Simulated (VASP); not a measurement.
# LiRh (P-6m2) in VASP: single point with r2SCAN

Aim: the single point of LiRh with r2SCAN.

All numbers are computed with VASP 6.6.1; they aren't measurements. Logs are shortened: lines on timing, memory, paths and dates and some standing lists are left out, and cuts for length are marked.

## (1) The cell of the first run

The structure is hexagonal, space group P-6m2 (No. 187). Conventional cell: a = 2.652 Å, b = 2.652 Å, c = 4.327 Å, α = 90.00°, β = 90.00°, γ = 120.00°. Li (site symmetry -6m2) has 6 Rh at 2.65 Å and 6 Li at 2.65 Å within 3.5 Å. Within 3.5 Å of Rh (site symmetry -6m2) lie 6 Li at 2.65 Å and 6 Rh at 2.65 Å.

## (2) Single point, r2SCAN, collinear spin, ferromagnetic start

POSCAR reads:

```
LiRh
1.0
    2.6523004600      0.0000000000      0.0000000000
   -1.3261502300      2.2969595770      0.0000000000
    0.0000000000      0.0000000000      4.3266044100
Li Rh
1 1
Direct
    0.0000000000      0.0000000000      0.5000000000
    0.6666666700      0.3333333300      0.0000000000
```

INCAR.step1 reads:

```
PREC     = Accurate       # precision mode
ENCUT    = 830            # plane-wave cutoff, eV
ISMEAR   = 0              # smearing method
SIGMA    = 0.1            # smearing width, eV
LREAL    = F              # projectors in reciprocal space
LASPH    = T              # aspherical terms in the spheres
NELM     = 200            # most SCF steps
ISPIN    = 2              # spin polarisation
MAGMOM   = 0 1            # initial moments
LMAXMIX  = 4              # l up to which the mixer works
NBANDS   = 20             # bands
GGA      = PE             # functional
ALGO     = Normal         # electronic algorithm
EDIFF    = 1E-5           # SCF threshold, eV
LWAVE    = T              # write WAVECAR
LCHARG   = F              # write CHGCAR
GGA_COMPAT= F
```

INCAR.step2 reads:

```
PREC     = Accurate       # precision mode
ENCUT    = 830            # plane-wave cutoff, eV
EDIFF    = 1E-6           # SCF threshold, eV
ISMEAR   = 0              # smearing method
SIGMA    = 0.1            # smearing width, eV
LREAL    = F              # projectors in reciprocal space
LASPH    = T              # aspherical terms in the spheres
NELM     = 200            # most SCF steps
ALGO     = Normal         # electronic algorithm
ISIF     = 2              # what is computed and relaxed
LWAVE    = F              # write WAVECAR
LCHARG   = T              # write CHGCAR
ISPIN    = 2              # spin polarisation
MAGMOM   = 0 1            # initial moments
LORBIT   = 11             # projections on sites
LMAXMIX  = 4              # l up to which the mixer works
METAGGA  = R2SCAN         # meta-GGA
LMIXTAU  = T            
LELF     = T              # ELF
LVHAR    = T            
NBANDS   = 20             # bands
ISTART   = 1            
GGA_COMPAT= F
```

KPOINTS reads:

```
Automatic mesh
0
Gamma
  9 9 4
```

Potentials or basis: VASP PAW PBE potentials, release 64 (Li_sv, Rh_pv).

Started as:

```bash
cat potpaw_PBE.64/Li_sv/POTCAR potpaw_PBE.64/Rh_pv/POTCAR > POTCAR
cp INCAR.step1 INCAR
mpirun -np 1 vasp_std > vasp.out
cp INCAR.step2 INCAR
mpirun -np 1 vasp_std > vasp.out
```

OUTCAR:

```text
PREC = Accurate
   ENCUT = 830
   EDIFF = 1E-6
   ISMEAR = 0
   LREAL = F
   LASPH = T
   NELM = 200
   ISIF = 2
   ISPIN = 2
   LORBIT = 11
   METAGGA = R2SCAN
   ISTART = 1

 ion  position               nearest neighbor table
   1  0.000  0.000  0.500-   2 2.65   2 2.65   2 2.65   2 2.65   2 2.65   2 2.65
   2  0.667  0.333  0.000-   1 2.65   1 2.65   1 2.65   1 2.65   1 2.65   1 2.65

  LATTYP: Found a hexagonal cell.
 ALAT       =     2.6523004600
 C/A-ratio  =     1.6312648115

  Lattice vectors:

 A1 = (   2.6523004600,   0.0000000000,   0.0000000000)
 A2 = (  -1.3261502300,   2.2969595770,   0.0000000000)
 A3 = (   0.0000000000,   0.0000000000,   4.3266044100)

Analysis of symmetry for initial positions (statically):
=====================================================================
 Subroutine PRICEL returns:
 Original cell was already a primitive cell.

 Routine SETGRP: Setting up the symmetry group for a
 hexagonal supercell.

 Subroutine GETGRP returns: Found 12 space group operations
 (whereof 12 operations were pure point group operations)
 out of a pool of 24 trial point group operations.

The static configuration has the point symmetry D_3h.

Analysis of symmetry for dynamics (positions and initial velocities):
=====================================================================
 Subroutine PRICEL returns:
 Original cell was already a primitive cell.

 Routine SETGRP: Setting up the symmetry group for a
 hexagonal supercell.

 Subroutine GETGRP returns: Found 12 space group operations
 (whereof 12 operations were pure point group operations)
 out of a pool of 24 trial point group operations.

The dynamic configuration has the point symmetry D_3h.

Analysis of structural, dynamic, and magnetic symmetry:
=====================================================================
 Subroutine PRICEL returns:
 Original cell was already a primitive cell.

 Routine SETGRP: Setting up the symmetry group for a
 hexagonal supercell.

 Subroutine GETGRP returns: Found 12 space group operations
 (whereof 12 operations were pure point group operations)
 out of a pool of 24 trial point group operations.

The overall configuration has the point symmetry D_3h.

 Subroutine INISYM returns: Found 12 space group operations
 (whereof 12 operations are pure point group operations),
 and found     1 'primitive' translations

----------------------------------------------------------------------------------------

                                     Primitive cell

  volume of cell :      26.3587

  direct lattice vectors                    reciprocal lattice vectors
     2.652300460  0.000000000  0.000000000     0.377031191  0.217679059  0.000000000
    -1.326150230  2.296959577  0.000000000     0.000000000  0.435358119  0.000000000
     0.000000000  0.000000000  4.326604410     0.000000000  0.000000000  0.231128133

  length of vectors
     2.652300460  2.652300460  4.326604410     0.435358119  0.435358119  0.231128133

  position of ions in fractional coordinates (direct lattice)
     0.000000000  0.000000000  0.500000000
     0.666666670  0.333333330  0.000000000

  ion indices of the primitive-cell ions
   primitive index   ion index
                 1           1
                 2           2

----------------------------------------------------------------------------------------

 KPOINTS: Automatic mesh

Automatic generation of k-mesh.
 Grid dimensions read from file:
 generate k-points for:    9    9    4

 Generating k-lattice:

  Cartesian coordinates                     Fractional coordinates (reciprocal lattice)
     0.041892355  0.024186562  0.000000000     0.111111111  0.000000000  0.000000000
     0.000000000  0.048373124  0.000000000     0.000000000  0.111111111  0.000000000
     0.000000000  0.000000000  0.057782033     0.000000000  0.000000000  0.250000000

  Length of vectors
     0.048373124  0.048373124  0.057782033

  Shift w.r.t. Gamma in fractional coordinates (k-lattice)
     0.000000000  0.000000000  0.000000000

 Subroutine IBZKPT returns following result:
 ===========================================

 Found     36 irreducible k-points:

 Following reciprocal coordinates:
            Coordinates               Weight
  0.000000  0.000000  0.000000      1.000000
  0.111111 -0.000000  0.000000      6.000000
  0.222222  0.000000  0.000000      6.000000
  0.333333  0.000000  0.000000      6.000000
  0.444444  0.000000  0.000000      6.000000
  0.111111  0.111111  0.000000      6.000000
[... 16 lines left out ...]
  0.333333  0.222222  0.250000     24.000000
  0.333333  0.333333  0.250000      4.000000
 [... further k-points ...]
   k-points           NKPTS =     36   k-points in BZ     NKDIM =     36   number of bands    NBANDS=     20
   number of dos      NEDOS =    301   number of ions     NIONS =      2
   total plane-waves  NPLWV =  32928
   dimension x,y,z NGX =    28 NGY =   28 NGZ =   42
   dimension x,y,z NGXF=    56 NGYF=   56 NGZF=   84
   ions per type =               1   1
   NGX,Y,Z   is equivalent  to a cutoff of  17.55, 17.55, 16.14 a.u.
   NGXF,Y,Z  is equivalent  to a cutoff of  35.10, 35.10, 32.28 a.u.
 SYSTEM =  unknown system
   PREC   = accura    normal or accurate (medium, high low for compatibility)
   ISTART =      1    job   : 0-new  1-cont  2-samecut
   ICHARG =      0    charge: 1-file 2-atom 10-const
   ISPIN  =      2    spin polarized calculation?
   LNONCOLLINEAR =      F non collinear calculations
   LSORBIT =      F    spin-orbit coupling
   LASPH  =      T    aspherical Exc in radial PAW
   ENCUT  =  830.0 eV  61.00 Ry    7.81 a.u.   6.23  6.23 10.16*2*pi/ulx,y,z
   NELM   =    200;   NELMIN=  2; NELMDL=  0     # of ELM steps
   EDIFF  = 0.1E-05   stopping-criterion for ELM
   LREAL  =      F    real-space projection
   EDIFFG = 0.1E-04   stopping-criterion for IOM
   NSW    =      0    number of steps for IOM
   IBRION =     -1    ionic relax: 0-MD 1-quasi-New 2-CG
   NFREE  =      0    steps in history (QN), initial steepest desc. (CG)
   ISIF   =      2    stress and relaxation
   ISYM   =      2    0-nonsym 1-usesym 2-fastsym
   POTIM  = 0.5000    time-step for ionic-motion
   TEBEG  =    0.0;   TEEND  =   0.0 temperature during run
   PSTRESS=    0.0 pullay stress
   NELECT =      18.0000    total number of electrons
   NUPDOWN=      -1.0000    fix difference up-down
   EMIN   =  10.00;   EMAX   =-10.00  energy-range for DOS
   EFERMI =   0.00;   METHOD = LEGACY
   ISMEAR =     0;   SIGMA  =   0.10  broadening in eV -4-tet -1-fermi 0-gaus
   EFERMI_NEDOS =   21; number of points for ismear=-14 and -15
   IALGO  =     38    algorithm
   IMIX   =      4    mixing-type and parameters
     AMIX     =   0.40;   BMIX     =  1.00
     AMIX_MAG =   1.60;   BMIX_MAG =  1.00
  volume/ion in A,a.u.               =      13.18        88.94
  Fermi-wavevector in a.u.,A,eV,Ry     =   1.441644  2.724311 28.277482  2.078336
  Thomas-Fermi vector in A             =   2.560253
   LORBIT       =     11    0 simple, 1 ext, 2 COOP (PROOUT), +10 PAW based schemes
   METAGGA = R2SCAN    functional components
   LHFCALC =     F    Hartree Fock is set to
   AEXX    =    0.0000 exact exchange contribution
   IVDW    =     0    specifies the selected vdW correction
   LEPSILON=     F    determine dielectric tensor
   LRPA    =     F    only Hartree local field effects (RPA)
 spin polarized calculation
 Gauss-broadening in eV      SIGMA  =   0.10
  energy-cutoff  :      830.00
  volume of cell :       26.36
 maximum number of plane-waves:      1448
 NGX is ok and might be reduce to    28
   NGX = 13   NGY = 13   NGZ = 21

 number of electron      18.0000000 magnetization       0.0027704

 Free energy of the ion-electron system (eV)
  ---------------------------------------------------
  ext. energy  EPLUGINS =         0.00000000
  ---------------------------------------------------
  free energy    TOTEN  =       -26.90430491 eV

  energy without entropy =      -26.89676897  energy(sigma->0) =      -26.90053694

 E-fermi :   6.5685     XC(G=0): -12.1125

 val. band max:        6.5668351126   @ k =   0.4444   0.1111   0.0000
 cond. band min:       6.6192422523   @ k =   0.4444   0.1111   0.2500
 fundamental gap:      0.0524071397
 Fermi energy:         6.5685143348

 spin component 1

 k-point     1 :       0.0000    0.0000    0.0000
  band No.  band energies     occupation
      1     -40.5990      1.00000
      2     -40.5990      1.00000
      3     -40.5334      1.00000
      4     -40.4192      1.00000
      5       0.3709      1.00000
      6       2.8091      1.00000
[... 12 lines left out ...]
     19      29.9861      0.00000
     20      32.8021      0.00000
[... 507 lines left out ...]
 k-point    24 :       0.3333    0.3333    0.2500
  band No.  band energies     occupation
      1     -41.0878      1.00000
      2     -41.0820      1.00000
      3     -40.4186      1.00000
      4     -40.3520      1.00000
      5       3.7900      1.00000
      6       3.9109      1.00000
[... 12 lines left out ...]
     19      26.1365      0.00000
     20      33.5669      0.00000

 [... further k-points ...]

 spin component 2

 k-point     1 :       0.0000    0.0000    0.0000
  band No.  band energies     occupation
      1     -40.5961      1.00000
      2     -40.5961      1.00000
      3     -40.5295      1.00000
      4     -40.4195      1.00000
      5       0.3706      1.00000
      6       2.8096      1.00000
[... 12 lines left out ...]
     19      29.9872      0.00000
     20      32.8033      0.00000
[... 507 lines left out ...]
 k-point    24 :       0.3333    0.3333    0.2500
  band No.  band energies     occupation
      1     -41.0850      1.00000
      2     -41.0792      1.00000
      3     -40.4147      1.00000
      4     -40.3522      1.00000
      5       3.7931      1.00000
      6       3.9137      1.00000
[... 12 lines left out ...]
     19      26.1379      0.00000
     20      33.5679      0.00000

 [... further k-points ...]

------------------------ aborting loop because EDIFF is reached ----------------------------------------

  FORCE on cell =-STRESS in cart. coord.  units (eV):
  Direction    XX          YY          ZZ          XY          YZ          ZX
  --------------------------------------------------------------------------------------
  -------------------------------------------------------------------------------------
  Total       -0.1845035     -0.1845035     -0.0167079      0.0000000      0.0000000      0.0000000
  in kB      -11.2148074    -11.2148074     -1.0155661      0.0000000      0.0000000      0.0000000
  external PRESSURE =      -7.8150603 kB  Pullay stress =       0.0000000 kB

 VOLUME and BASIS-vectors are now :
 -----------------------------------------------------------------------------
  energy-cutoff  :      830.00
  volume of cell :       26.36
      direct lattice vectors                 reciprocal lattice vectors
     2.652300460  0.000000000  0.000000000     0.377031191  0.217679059  0.000000000
    -1.326150230  2.296959577  0.000000000     0.000000000  0.435358119  0.000000000
     0.000000000  0.000000000  4.326604410     0.000000000  0.000000000  0.231128133

 POSITION                                       TOTAL-FORCE (eV/Angst)
 -----------------------------------------------------------------------------------
      0.00000      0.00000      2.16330        -0.000000      0.000000      0.000000
      1.32615      0.76565      0.00000         0.000000      0.000000      0.000000
 -----------------------------------------------------------------------------------
    total drift:                               -0.000014      0.000008     -0.000000

  FREE ENERGIE OF THE ION-ELECTRON SYSTEM (eV)
  ---------------------------------------------------
  free  energy   TOTEN  =       -26.9043049091 eV

  energy  without entropy=      -26.8967689750  energy(sigma->0) =      -26.90053694

 total charge

# of ion       s       p       d       tot
------------------------------------------
    1        2.036   0.029   0.000   2.065
    2        0.468   6.222   7.158  13.848
--------------------------------------------------
tot          2.504   6.251   7.158  15.913

 magnetization (x)

# of ion       s       p       d       tot
------------------------------------------
    1       -0.000  -0.000   0.000  -0.000
    2       -0.000  -0.000   0.003   0.003
--------------------------------------------------
tot         -0.000  -0.000   0.003   0.003
```

It took 6.4 min on 1 thread of Intel Xeon (Emerald Rapids), shared host; peak memory 0.26 GiB.

What came out:

```
Free energy                                           : -26.9043 eV
Pressure                                              : -0.8 GPa
Band gap on the k mesh                                : zero (filled and empty bands overlap)
Net moment                                            : 0.00 μB per cell
Valence electrons inside the program's atomic spheres : Li 2.06; Rh 13.85
```

Caveat: the k points lie up to 0.36 Å⁻¹ apart, too coarse for converged energies and pressures of a metal; the PAW data sets were made with another functional, which shifts forces and pressure a little.

The gap in the log of VASP goes by the Fermi energy; the results here count the filled bands.